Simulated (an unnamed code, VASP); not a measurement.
# K2RbCoF6 in two plane-wave programs, part 2 of 2

Wanted: the spread between two codes on one cell, functional and k mesh. The cell is taken from a series of runs on this material, whose earlier steps may have relaxed, scaled, displaced or heated it; both programs get it as it stands.

VASP 6.6.1 and the unnamed code.

So far: Starting point; the unnamed code: dielectric response, PBE.

### 3. VASP: dielectric response, PBE

Level of this step: PBE, no spin polarisation; plane waves and PAW (K_sv, Rb_sv, Co, F) (VASP).

The same cell, functional and mesh now go to VASP, with its own data sets.

Lines of VASP's logs that name or quote its potential files are left out.

Contents of INCAR:

```
SYSTEM = K2RbCoF6
PREC = Accurate
ENCUT = 520
EDIFF = 1E-08
NELM = 120
ISMEAR = 0
SIGMA = 0.01
LREAL = .FALSE.
ALGO = Normal
GGA = PE
NBANDS = 49
LASPH = .TRUE.
LORBIT = 11
LWAVE = .FALSE.
LCHARG = .FALSE.
ISIF = 2
LEPSILON = .TRUE.
GGA_COMPAT = .FALSE.
EFERMI = MIDGAP
KPAR = 2
```

Contents of POSCAR:

```
K2RbCoF6
1.0
    0.0000000000      4.4773684629      4.4773684629
    4.4773684629      0.0000000000      4.4773684629
    4.4773684629      4.4773684629      0.0000000000
K Rb Co F
2 1 1 6
Direct
    0.7500000000      0.7500000000      0.7500000000
    0.2500000000      0.2500000000      0.2500000000
    0.5000000000      0.5000000000      0.5000000000
    0.0000000000      0.0000000000      0.0000000000
    0.7912580000      0.2087420000      0.2087420000
    0.2087420000      0.2087420000      0.7912580000
    0.2087420000      0.7912580000      0.7912580000
    0.2087420000      0.7912580000      0.2087420000
    0.7912580000      0.2087420000      0.7912580000
    0.7912580000      0.7912580000      0.2087420000
```

Contents of KPOINTS:

```
Automatic mesh
0
Gamma
4 4 4
0 0 0
```

The projector-augmented-wave data sets are K_sv, Rb_sv, Co and F (PBE family, release 64).

Launch:

```bash
> mpirun -np 2 vasp_std
```

Numbers of over 12 decimals in the logs are rounded to 6 here.

Log:

```text
[banner, memory and clock lines left out]
running    2 mpi-ranks, on    1 nodes
 distrk:  each k-point on    1 cores,    2 groups
 distr:  one band on    1 cores,    1 groups

 POSCAR found type information on POSCAR K RbCoF
 POSCAR found :  4 types and      10 ions
 LDA part: xc-table for (Slater+PW92), standard interpolation
 POSCAR, INCAR and KPOINTS ok, starting setup
 FFT: planning ... GRIDC
 FFT: planning ... GRID_SOFT
 FFT: planning ... GRID
 WAVECAR not read
 entering main loop
       N       E                     dE             d eps       ncg     rms          rms(c)
DAV:   1     0.797065105875E+03    0.79707E+03   -0.38936E+04   784   0.154E+03
DAV:   2     0.298259922972E+02   -0.76724E+03   -0.72973E+03   951   0.421E+02
DAV:   3    -0.486738333188E+02   -0.78500E+02   -0.77672E+02   895   0.145E+02
DAV:   4    -0.536865290381E+02   -0.50127E+01   -0.49986E+01  1272   0.292E+01
DAV:   5    -0.537944558786E+02   -0.10793E+00   -0.10789E+00  1119   0.434E+00    0.236E+01
DAV:   6    -0.482586338866E+02    0.55358E+01   -0.53127E+01   987   0.532E+01    0.211E+01
DAV:   7    -0.455926261678E+02    0.26660E+01   -0.12654E+01   872   0.603E+01    0.918E+00
DAV:   8    -0.451274552273E+02    0.46517E+00   -0.21520E+00  1156   0.121E+01    0.393E+00
DAV:   9    -0.451570241778E+02   -0.29569E-01   -0.50024E-01  1228   0.441E+00    0.145E+00
DAV:  10    -0.451308000980E+02    0.26224E-01   -0.13204E-01  1047   0.433E+00    0.420E-01
DAV:  11    -0.451304111960E+02    0.38890E-03   -0.20470E-02  1158   0.129E+00    0.198E-01
DAV:  12    -0.451306009474E+02   -0.18975E-03   -0.26682E-03  1261   0.451E-01    0.702E-02
DAV:  13    -0.451306717550E+02   -0.70808E-04   -0.55035E-04   948   0.124E-01    0.548E-02
DAV:  14    -0.451306246704E+02    0.47085E-04   -0.13508E-04  1152   0.114E-01    0.656E-03
DAV:  15    -0.451306282251E+02   -0.35547E-05   -0.30193E-05   941   0.212E-02    0.432E-03
DAV:  16    -0.451306282343E+02   -0.92741E-08   -0.91480E-07  1200   0.434E-03    0.213E-03
DAV:  17    -0.451306282761E+02   -0.41732E-07   -0.39913E-08   906   0.109E-03    0.900E-04
DAV:  18    -0.451306282793E+02   -0.32469E-08   -0.10553E-08   615   0.592E-04
   1 F= -.45130628E+02 E0= -.45130628E+02  d E =0.000000E+00
 Linear response reoptimize wavefunctions to high precision
DAV:   1    -0.451306282868E+02   -0.75270E-08   -0.72324E-09   660   0.742E-04
DAV:   2    -0.451306282874E+02   -0.54570E-09   -0.21987E-09   602   0.264E-04
DAV:   3    -0.451306282876E+02   -0.19372E-09   -0.48180E-10   580   0.108E-04
 Linear response G [H, r] |phi>, progress :
  Direction:   1
       N       E                     dE             d eps       ncg     rms
RMM:   1    -0.260286904827E+03   -0.26029E+03    0.10413E+03  1541   0.139E+02
RMM:   2    -0.257018349964E+03    0.32686E+01   -0.34375E+01  1285   0.358E+01
RMM:   3    -0.258379128131E+03   -0.13608E+01   -0.57104E+00  1645   0.853E+00
RMM:   4    -0.258600820234E+03   -0.22169E+00   -0.12516E+00  1786   0.286E+00
RMM:   5    -0.258651134382E+03   -0.50314E-01   -0.29986E-01  1878   0.127E+00
RMM:   6    -0.258663785241E+03   -0.12651E-01   -0.10521E-01  1888   0.617E-01
RMM:   7    -0.258667349513E+03   -0.35643E-02   -0.36925E-02  1955   0.344E-01
RMM:   8    -0.258668712975E+03   -0.13635E-02   -0.13717E-02  1971   0.193E-01
RMM:   9    -0.258669119875E+03   -0.40690E-03   -0.52575E-03  2009   0.115E-01
RMM:  10    -0.258669412880E+03   -0.29300E-03   -0.31219E-03  2018   0.705E-02
RMM:  11    -0.258669443065E+03   -0.30185E-04    0.34503E-04  2013   0.454E-02
RMM:  12    -0.258669512464E+03   -0.69399E-04   -0.47405E-03  1989   0.305E-02
RMM:  13    -0.258669493691E+03    0.18772E-04    0.14076E-03  1957   0.219E-02
RMM:  14    -0.258669511938E+03   -0.18247E-04   -0.10715E-03  1923   0.166E-02
RMM:  15    -0.258669514179E+03   -0.22411E-05    0.62423E-04  1904   0.134E-02
RMM:  16    -0.258669515599E+03   -0.14202E-05   -0.11083E-03  1897   0.115E-02
RMM:  17    -0.258669517520E+03   -0.19209E-05   -0.38548E-04  1887   0.104E-02
RMM:  18    -0.258669517531E+03   -0.10732E-07   -0.32792E-04  1887   0.972E-03
RMM:  19    -0.258669518928E+03   -0.13974E-05   -0.11793E-04  1870   0.932E-03
RMM:  20    -0.258669520115E+03   -0.11866E-05   -0.33435E-04  1851   0.906E-03
RMM:  21    -0.258669520111E+03    0.35462E-08   -0.10326E-04  1846   0.891E-03
 Linear response G [H, r] |phi>, progress :
  Direction:   2
       N       E                     dE             d eps       ncg     rms
RMM:   1    -0.260513034528E+03   -0.26051E+03    0.10391E+03  1532   0.138E+02
RMM:   2    -0.256669475764E+03    0.38436E+01   -0.34091E+01  1288   0.355E+01
RMM:   3    -0.258016700772E+03   -0.13472E+01   -0.58020E+00  1640   0.855E+00
RMM:   4    -0.258235929485E+03   -0.21923E+00   -0.12746E+00  1781   0.287E+00
RMM:   5    -0.258285843281E+03   -0.49914E-01   -0.29506E-01  1862   0.125E+00
RMM:   6    -0.258298377425E+03   -0.12534E-01   -0.10476E-01  1881   0.612E-01
[...]
RMM:   9    -0.727976000844E+00   -0.41347E-05   -0.55271E-05  1762   0.105E-02
RMM:  10    -0.727977582872E+00   -0.15820E-05   -0.22032E-05  1718   0.653E-03
RMM:  11    -0.727978254884E+00   -0.67201E-06   -0.13331E-05  1716   0.418E-03
RMM:  12    -0.727978527688E+00   -0.27280E-06   -0.50129E-06  1680   0.269E-03
[...]
RMM:   6    -0.672752214085E+00   -0.61959E-02   -0.64820E-03  2710   0.247E-01    0.777E-02
RMM:   7    -0.675147879925E+00   -0.23957E-02   -0.19743E-03  2693   0.148E-01    0.400E-02
RMM:   8    -0.675848734372E+00   -0.70085E-03   -0.81040E-04  2792   0.671E-02    0.216E-02
RMM:   9    -0.676132059679E+00   -0.28333E-03   -0.54902E-04  2772   0.478E-02    0.182E-02
RMM:  10    -0.676139323365E+00   -0.72637E-05   -0.73390E-05  2851   0.261E-02    0.531E-03
RMM:  11    -0.676184789767E+00   -0.45466E-04   -0.46674E-05  2959   0.136E-02    0.316E-03
RMM:  12    -0.676198930841E+00   -0.14141E-04    0.49611E-05  2990   0.718E-03    0.168E-03
RMM:  13    -0.676201671488E+00   -0.27406E-05   -0.29090E-05  2920   0.470E-03    0.349E-04
RMM:  14    -0.676197643732E+00    0.40278E-05   -0.33657E-06  2991   0.269E-03    0.387E-04
RMM:  15    -0.676203181550E+00   -0.55378E-05   -0.30389E-06  2949   0.166E-03    0.158E-04
RMM:  16    -0.676201509635E+00    0.16719E-05    0.12614E-05  2873   0.104E-03    0.113E-04
RMM:  17    -0.676203012739E+00   -0.15031E-05    0.32867E-06  2737   0.681E-04    0.218E-05
RMM:  18    -0.676203725923E+00   -0.71318E-06    0.73221E-06  2512   0.459E-04    0.586E-05
RMM:  19    -0.676202936783E+00    0.78914E-06    0.39623E-06  2327   0.332E-04    0.586E-05
RMM:  20    -0.676203132925E+00   -0.19614E-06    0.51032E-06  2109   0.256E-04    0.428E-05
RMM:  21    -0.676203149027E+00   -0.16101E-07    0.59118E-06  1978   0.215E-04    0.485E-05
RMM:  22    -0.676203255563E+00   -0.10654E-06    0.52657E-06  1847   0.192E-04    0.449E-05
RMM:  23    -0.676203772251E+00   -0.51669E-06    0.68660E-06  1986   0.183E-04    0.153E-05
RMM:  24    -0.676203768134E+00    0.41176E-08    0.60664E-06  1666   0.169E-04    0.500E-06
 change of polarisation eV/A/(eV/A) component  1 :     1.241     0.029     0.013
 dielectric tensor                  component  1 :     2.251     0.029     0.013
 Linear response to external field, progress :
  Direction:   2
       N       E                     dE             d eps       ncg     rms          rms(c)
RMM:   1    -0.559386765076E+00   -0.55939E+00   -0.51684E-01  2252   0.690E+00
RMM:   2    -0.720941150063E+00   -0.16155E+00   -0.14601E-02  2380   0.163E+00    0.203E+00
RMM:   3    -0.644596756933E+00    0.76344E-01   -0.30170E-01  2078   0.221E+00    0.976E-01
RMM:   4    -0.642843155074E+00    0.17536E-02   -0.17380E-02  2295   0.860E-01    0.485E-01
RMM:   5    -0.666488831134E+00   -0.23646E-01   -0.35088E-02  2299   0.658E-01    0.132E-01
RMM:   6    -0.672763815288E+00   -0.62750E-02   -0.68918E-03  2732   0.248E-01    0.777E-02
RMM:   7    -0.675206422292E+00   -0.24426E-02   -0.19734E-03  2713   0.150E-01    0.403E-02
RMM:   8    -0.675916723408E+00   -0.71030E-03   -0.57131E-04  2804   0.753E-02    0.162E-02
RMM:   9    -0.676105083725E+00   -0.18836E-03   -0.54698E-04  2893   0.406E-02    0.168E-02
RMM:  10    -0.676138391638E+00   -0.33308E-04   -0.48343E-06  2881   0.228E-02    0.798E-03
RMM:  11    -0.676197642364E+00   -0.59251E-04   -0.17373E-04  2953   0.129E-02    0.442E-03
RMM:  12    -0.676193017076E+00    0.46253E-05   -0.19276E-05  2942   0.769E-03    0.175E-03
RMM:  13    -0.676195682363E+00   -0.26653E-05    0.92726E-06  2942   0.482E-03    0.486E-04
RMM:  14    -0.676192401833E+00    0.32805E-05    0.10896E-05  2967   0.275E-03    0.290E-04
RMM:  15    -0.676198353528E+00   -0.59517E-05    0.36386E-06  3001   0.173E-03    0.101E-04
RMM:  16    -0.676197620147E+00    0.73338E-06   -0.12648E-05  2867   0.105E-03    0.102E-04
RMM:  17    -0.676199016747E+00   -0.13966E-05   -0.11832E-05  2739   0.699E-04    0.521E-05
RMM:  18    -0.676198343156E+00    0.67359E-06   -0.57437E-06  2564   0.470E-04    0.423E-05
RMM:  19    -0.676198837435E+00   -0.49428E-06   -0.53615E-06  2378   0.339E-04    0.795E-06
 change of polarisation eV/A/(eV/A) component  2 :     0.021     1.241    -0.013
 dielectric tensor                  component  2 :     0.021     2.251    -0.013
 Linear response to external field, progress :
  Direction:   3
       N       E                     dE             d eps       ncg     rms          rms(c)
RMM:   1    -0.559045964440E+00   -0.55905E+00   -0.51358E-01  2243   0.684E+00
RMM:   2    -0.721091064419E+00   -0.16205E+00   -0.16448E-02  2363   0.161E+00    0.203E+00
RMM:   3    -0.644836919576E+00    0.76254E-01   -0.30344E-01  2069   0.220E+00    0.976E-01
RMM:   4    -0.643024043388E+00    0.18129E-02   -0.18878E-02  2272   0.859E-01    0.484E-01
RMM:   5    -0.666726770612E+00   -0.23703E-01   -0.37436E-02  2284   0.657E-01    0.132E-01
RMM:   6    -0.672794448960E+00   -0.60677E-02   -0.68676E-03  2697   0.247E-01    0.780E-02
RMM:   7    -0.675266743597E+00   -0.24723E-02   -0.19488E-03  2670   0.150E-01    0.417E-02
RMM:   8    -0.675948883673E+00   -0.68214E-03   -0.55260E-04  2757   0.750E-02    0.157E-02
RMM:   9    -0.676126575159E+00   -0.17769E-03   -0.54585E-04  2846   0.400E-02    0.170E-02
RMM:  10    -0.676158001556E+00   -0.31426E-04    0.13517E-06  2857   0.222E-02    0.836E-03
RMM:  11    -0.676220236812E+00   -0.62235E-04   -0.18284E-04  2922   0.128E-02    0.423E-03
RMM:  12    -0.676211582195E+00    0.86546E-05    0.33568E-05  2932   0.743E-03    0.179E-03
RMM:  13    -0.676215609338E+00   -0.40271E-05    0.41865E-06  2909   0.458E-03    0.462E-04
RMM:  14    -0.676214557547E+00    0.10518E-05   -0.71023E-06  2947   0.264E-03    0.322E-04
RMM:  15    -0.676217037827E+00   -0.24803E-05   -0.41249E-06  2981   0.164E-03    0.839E-05
RMM:  16    -0.676216776172E+00    0.26165E-06   -0.28472E-06  2856   0.989E-04    0.883E-05
RMM:  17    -0.676217793179E+00   -0.10170E-05   -0.91436E-06  2670   0.653E-04    0.304E-05
RMM:  18    -0.676218315275E+00   -0.52210E-06   -0.29917E-07  2597   0.448E-04    0.562E-05
RMM:  19    -0.676217594951E+00    0.72032E-06   -0.46559E-06  2347   0.323E-04    0.526E-05
RMM:  20    -0.676217768614E+00   -0.17366E-06   -0.50782E-06  2143   0.249E-04    0.389E-05
RMM:  21    -0.676217854922E+00   -0.86308E-07   -0.35129E-06  2007   0.211E-04    0.438E-05
RMM:  22    -0.676217842069E+00    0.12853E-07   -0.46349E-06  1879   0.189E-04    0.485E-05
RMM:  23    -0.676218302244E+00   -0.46017E-06   -0.39696E-06  1877   0.179E-04    0.122E-05
RMM:  24    -0.676218448733E+00   -0.14649E-06   -0.43173E-06  1745   0.171E-04    0.830E-06
 change of polarisation eV/A/(eV/A) component  3 :     0.005     0.003     1.241
 dielectric tensor                  component  3 :     0.005     0.003     2.251
 Born effective charges drift removed
```

Hardware: 2 MPI ranks of Intel Xeon Platinum 8488C (Sapphire Rapids), shared host.

OUTCAR, selected parts (step 3):

```text
ion  position               nearest neighbor table
   1  0.750  0.750  0.750-   3 3.88   3 3.88   3 3.88   3 3.88
   2  0.250  0.250  0.250-   3 3.88   3 3.88   3 3.88   3 3.88
   3  0.500  0.500  0.500-   5 2.61   6 2.61   7 2.61   8 2.61   9 2.61  10 2.61   1 3.88   2 3.88
                             2 3.88   2 3.88   2 3.88   1 3.88   1 3.88   1 3.88
   4  0.000  0.000  0.000-   5 1.87   6 1.87   7 1.87   8 1.87   9 1.87  10 1.87
   5  0.791  0.209  0.209-   4 1.87   3 2.61
   6  0.209  0.209  0.791-   4 1.87   3 2.61
   7  0.209  0.791  0.791-   4 1.87   3 2.61
   8  0.209  0.791  0.209-   4 1.87   3 2.61
   9  0.791  0.209  0.791-   4 1.87   3 2.61
  10  0.791  0.791  0.209-   4 1.87   3 2.61

  LATTYP: Found a face centered cubic cell.
 ALAT       =     8.9547369258

 Subroutine GETGRP returns: Found 48 space group operations
 (whereof 48 operations were pure point group operations)

The static configuration has the point symmetry O_h .

 Found      8 irreducible k-points:

   k-points           NKPTS =      8   k-points in BZ     NKDIM =      8   number of bands    NBANDS=     49

   dimension x,y,z NGX =    48 NGY =   48 NGZ =   48
   dimension x,y,z NGXF=    96 NGYF=   96 NGZF=   96

   ENCUT  =  520.0 eV  38.22 Ry    6.18 a.u.  11.77 11.77 11.77*2*pi/ulx,y,z

   NELECT =      78.0000    total number of electrons

 k-points in reciprocal lattice and weights: Automatic mesh
   0.00000000  0.00000000  0.00000000       0.016
   0.25000000  0.00000000  0.00000000       0.125
   0.50000000  0.00000000  0.00000000       0.062
   0.25000000  0.25000000  0.00000000       0.094
   0.50000000  0.25000000  0.00000000       0.375
  -0.25000000  0.25000000  0.00000000       0.188
   0.50000000  0.50000000  0.00000000       0.047
  -0.25000000  0.50000000  0.25000000       0.094

 average (electrostatic) potential at core
       1 -36.7211       2 -36.7211       3 -37.1253       4 -88.4903       5 -78.5624
       6 -78.5624       7 -78.5624       8 -78.5624       9 -78.5624      10 -78.5624

  Total       -0.3800678     -0.3800678     -0.3800678     -0.0000000     -0.0000000      0.0000000
  in kB       -3.3921352     -3.3921352     -3.3921352     -0.0000000     -0.0000000      0.0000000
  external PRESSURE =      -3.3921352 kB  Pullay stress =       0.0000000 kB

  energy-cutoff  :      520.00
  volume of cell :      179.51
      direct lattice vectors                 reciprocal lattice vectors
     0.000000000  4.477368463  4.477368463    -0.111672739  0.111672739  0.111672739
     4.477368463  0.000000000  4.477368463     0.111672739 -0.111672739  0.111672739
     4.477368463  4.477368463  0.000000000     0.111672739  0.111672739 -0.111672739

 POSITION                                       TOTAL-FORCE (eV/Angst)
 -----------------------------------------------------------------------------------
      6.71605      6.71605      6.71605        -0.000000     -0.000000      0.000000
      2.23868      2.23868      2.23868         0.000000      0.000000      0.000000
      4.47737      4.47737      4.47737        -0.000000      0.000000     -0.000000
      0.00000      0.00000      0.00000        -0.000000      0.000000     -0.000000
      1.86923      4.47737      4.47737        -0.056205      0.000000      0.000000
      4.47737      4.47737      1.86923        -0.000000      0.000000     -0.056205
      7.08551      4.47737      4.47737         0.056205      0.000000      0.000000
      4.47737      1.86923      4.47737        -0.000000     -0.056205      0.000000
      4.47737      7.08551      4.47737        -0.000000      0.056205      0.000000
      4.47737      4.47737      7.08551        -0.000000      0.000000      0.056205
 -----------------------------------------------------------------------------------
    total drift:                                0.000000      0.000000      0.000000

 MACROSCOPIC STATIC DIELECTRIC TENSOR (including local field effects in DFT)
 ------------------------------------------------------
           2.251189     0.000000     0.000000
          -0.000000     2.251189     0.000000
           0.000000     0.000000     2.251189
 ------------------------------------------------------

 PIEZOELECTRIC TENSOR (including local field effects)  for field in x, y, z        (C/m^2)
          XX          YY          ZZ          XY          YZ          ZX
  --------------------------------------------------------------------------------
  x     0.00000     0.00000     0.00000     0.00000     0.00000     0.00000
  y     0.00000     0.00000     0.00000     0.00000     0.00000     0.00000
  z     0.00000     0.00000     0.00000     0.00000     0.00000     0.00000

 BORN EFFECTIVE CHARGES (including local field effects) (in |e|, cummulative output)
 ---------------------------------------------------------------------------------
 ion    1
    1     1.19539    -0.00000     0.00000
    2     0.00000     1.19539     0.00000
    3    -0.00000     0.00000     1.19539
 ion    2
    1     1.19539    -0.00000     0.00000
    2     0.00000     1.19539     0.00000
    3    -0.00000     0.00000     1.19539
 ion    3
    1     1.32710     0.00000     0.00000
    2     0.00000     1.32710    -0.00000
    3     0.00000    -0.00000     1.32710
 ion    4
    1     2.20281     0.00000     0.00000
    2     0.00000     2.20281    -0.00000
    3     0.00000    -0.00000     2.20281
 ion    5
    1    -1.73209     0.00000     0.00000
    2     0.00000    -0.61413    -0.00000
    3     0.00000    -0.00000    -0.61413
 ion    6
    1    -0.61413     0.00000     0.00000
    2     0.00000    -0.61413     0.00000
    3     0.00000    -0.00000    -1.73209
 ion    7
    1    -1.73209     0.00000     0.00000
    2     0.00000    -0.61413    -0.00000
    3     0.00000    -0.00000    -0.61413
 ion    8
    1    -0.61413     0.00000     0.00000
    2     0.00000    -1.73209    -0.00000
    3     0.00000     0.00000    -0.61413
 ion    9
    1    -0.61413     0.00000     0.00000
    2     0.00000    -1.73209    -0.00000
    3     0.00000     0.00000    -0.61413
 ion   10
    1    -0.61413     0.00000     0.00000
    2     0.00000    -0.61413     0.00000
    3     0.00000    -0.00000    -1.73209
```

This run has no spin polarisation, so a moment on Co, if there is one, isn't seen.

### 4. Comparison

Known differences besides the potentials themselves: fixed occupations in the unnamed code, narrow Gaussian smearing in VASP; VASP's response is taken on the typed mesh, the unnamed code refines its own for the field response alone; the data sets hold 86 valence electrons in the unnamed code (on its PAW soft_1 files) and 78 in VASP; the cutoff is 420 eV in the unnamed code and 520 eV in VASP. Total energies have different zeros and are not compared.

The two programs side by side:

```
                                     quantity  unnamed  VASP  difference
                                        ε∞ xx    2.25   2.25     -0.22 %
                                        ε∞ yy    2.25   2.25     -0.22 %
                                        ε∞ zz    2.25   2.25     -0.22 %
 Born charge of K1 (mean of the diagonal) (e)    1.20   1.20        0.00
Born charge of Rb3 (mean of the diagonal) (e)    1.33   1.33        0.00
Born charge of Co4 (mean of the diagonal) (e)    2.23   2.20       +0.02
 Born charge of F5 (mean of the diagonal) (e)   -0.99  -0.99       -0.01
```

### 5. Results

```
difference in ε∞ xx (dielectric response, PBE) : -0.22 %
```

**Reading.** The difference in ε∞ xx is -0.22 % (dielectric response, PBE), within the 5 % picked in this series as the mark of a large difference. The data sets hold unlike numbers of valence electrons (86 in the unnamed code and 78 in VASP), so part of the differences may come from the potentials. Such differences can come from data sets, numerical settings and the points named under the comparisons, not from the functional's error against experiment.

[Lines on the potential files, build, host, timing and source positions are cut from VASP's logs without a mark.]

[Logs are printed without paths, hosts, clocks, repeated set-up lines and the standing remarks that a program may print on its own settings, such as how far it seeks lower states.]

[Hosts, paths, dates, database ids (printed as entryN), source tags and the programs' standing remarks are cut or masked in the printed files.]

[VASP runs that did not converge can be left out without a line of their own.]
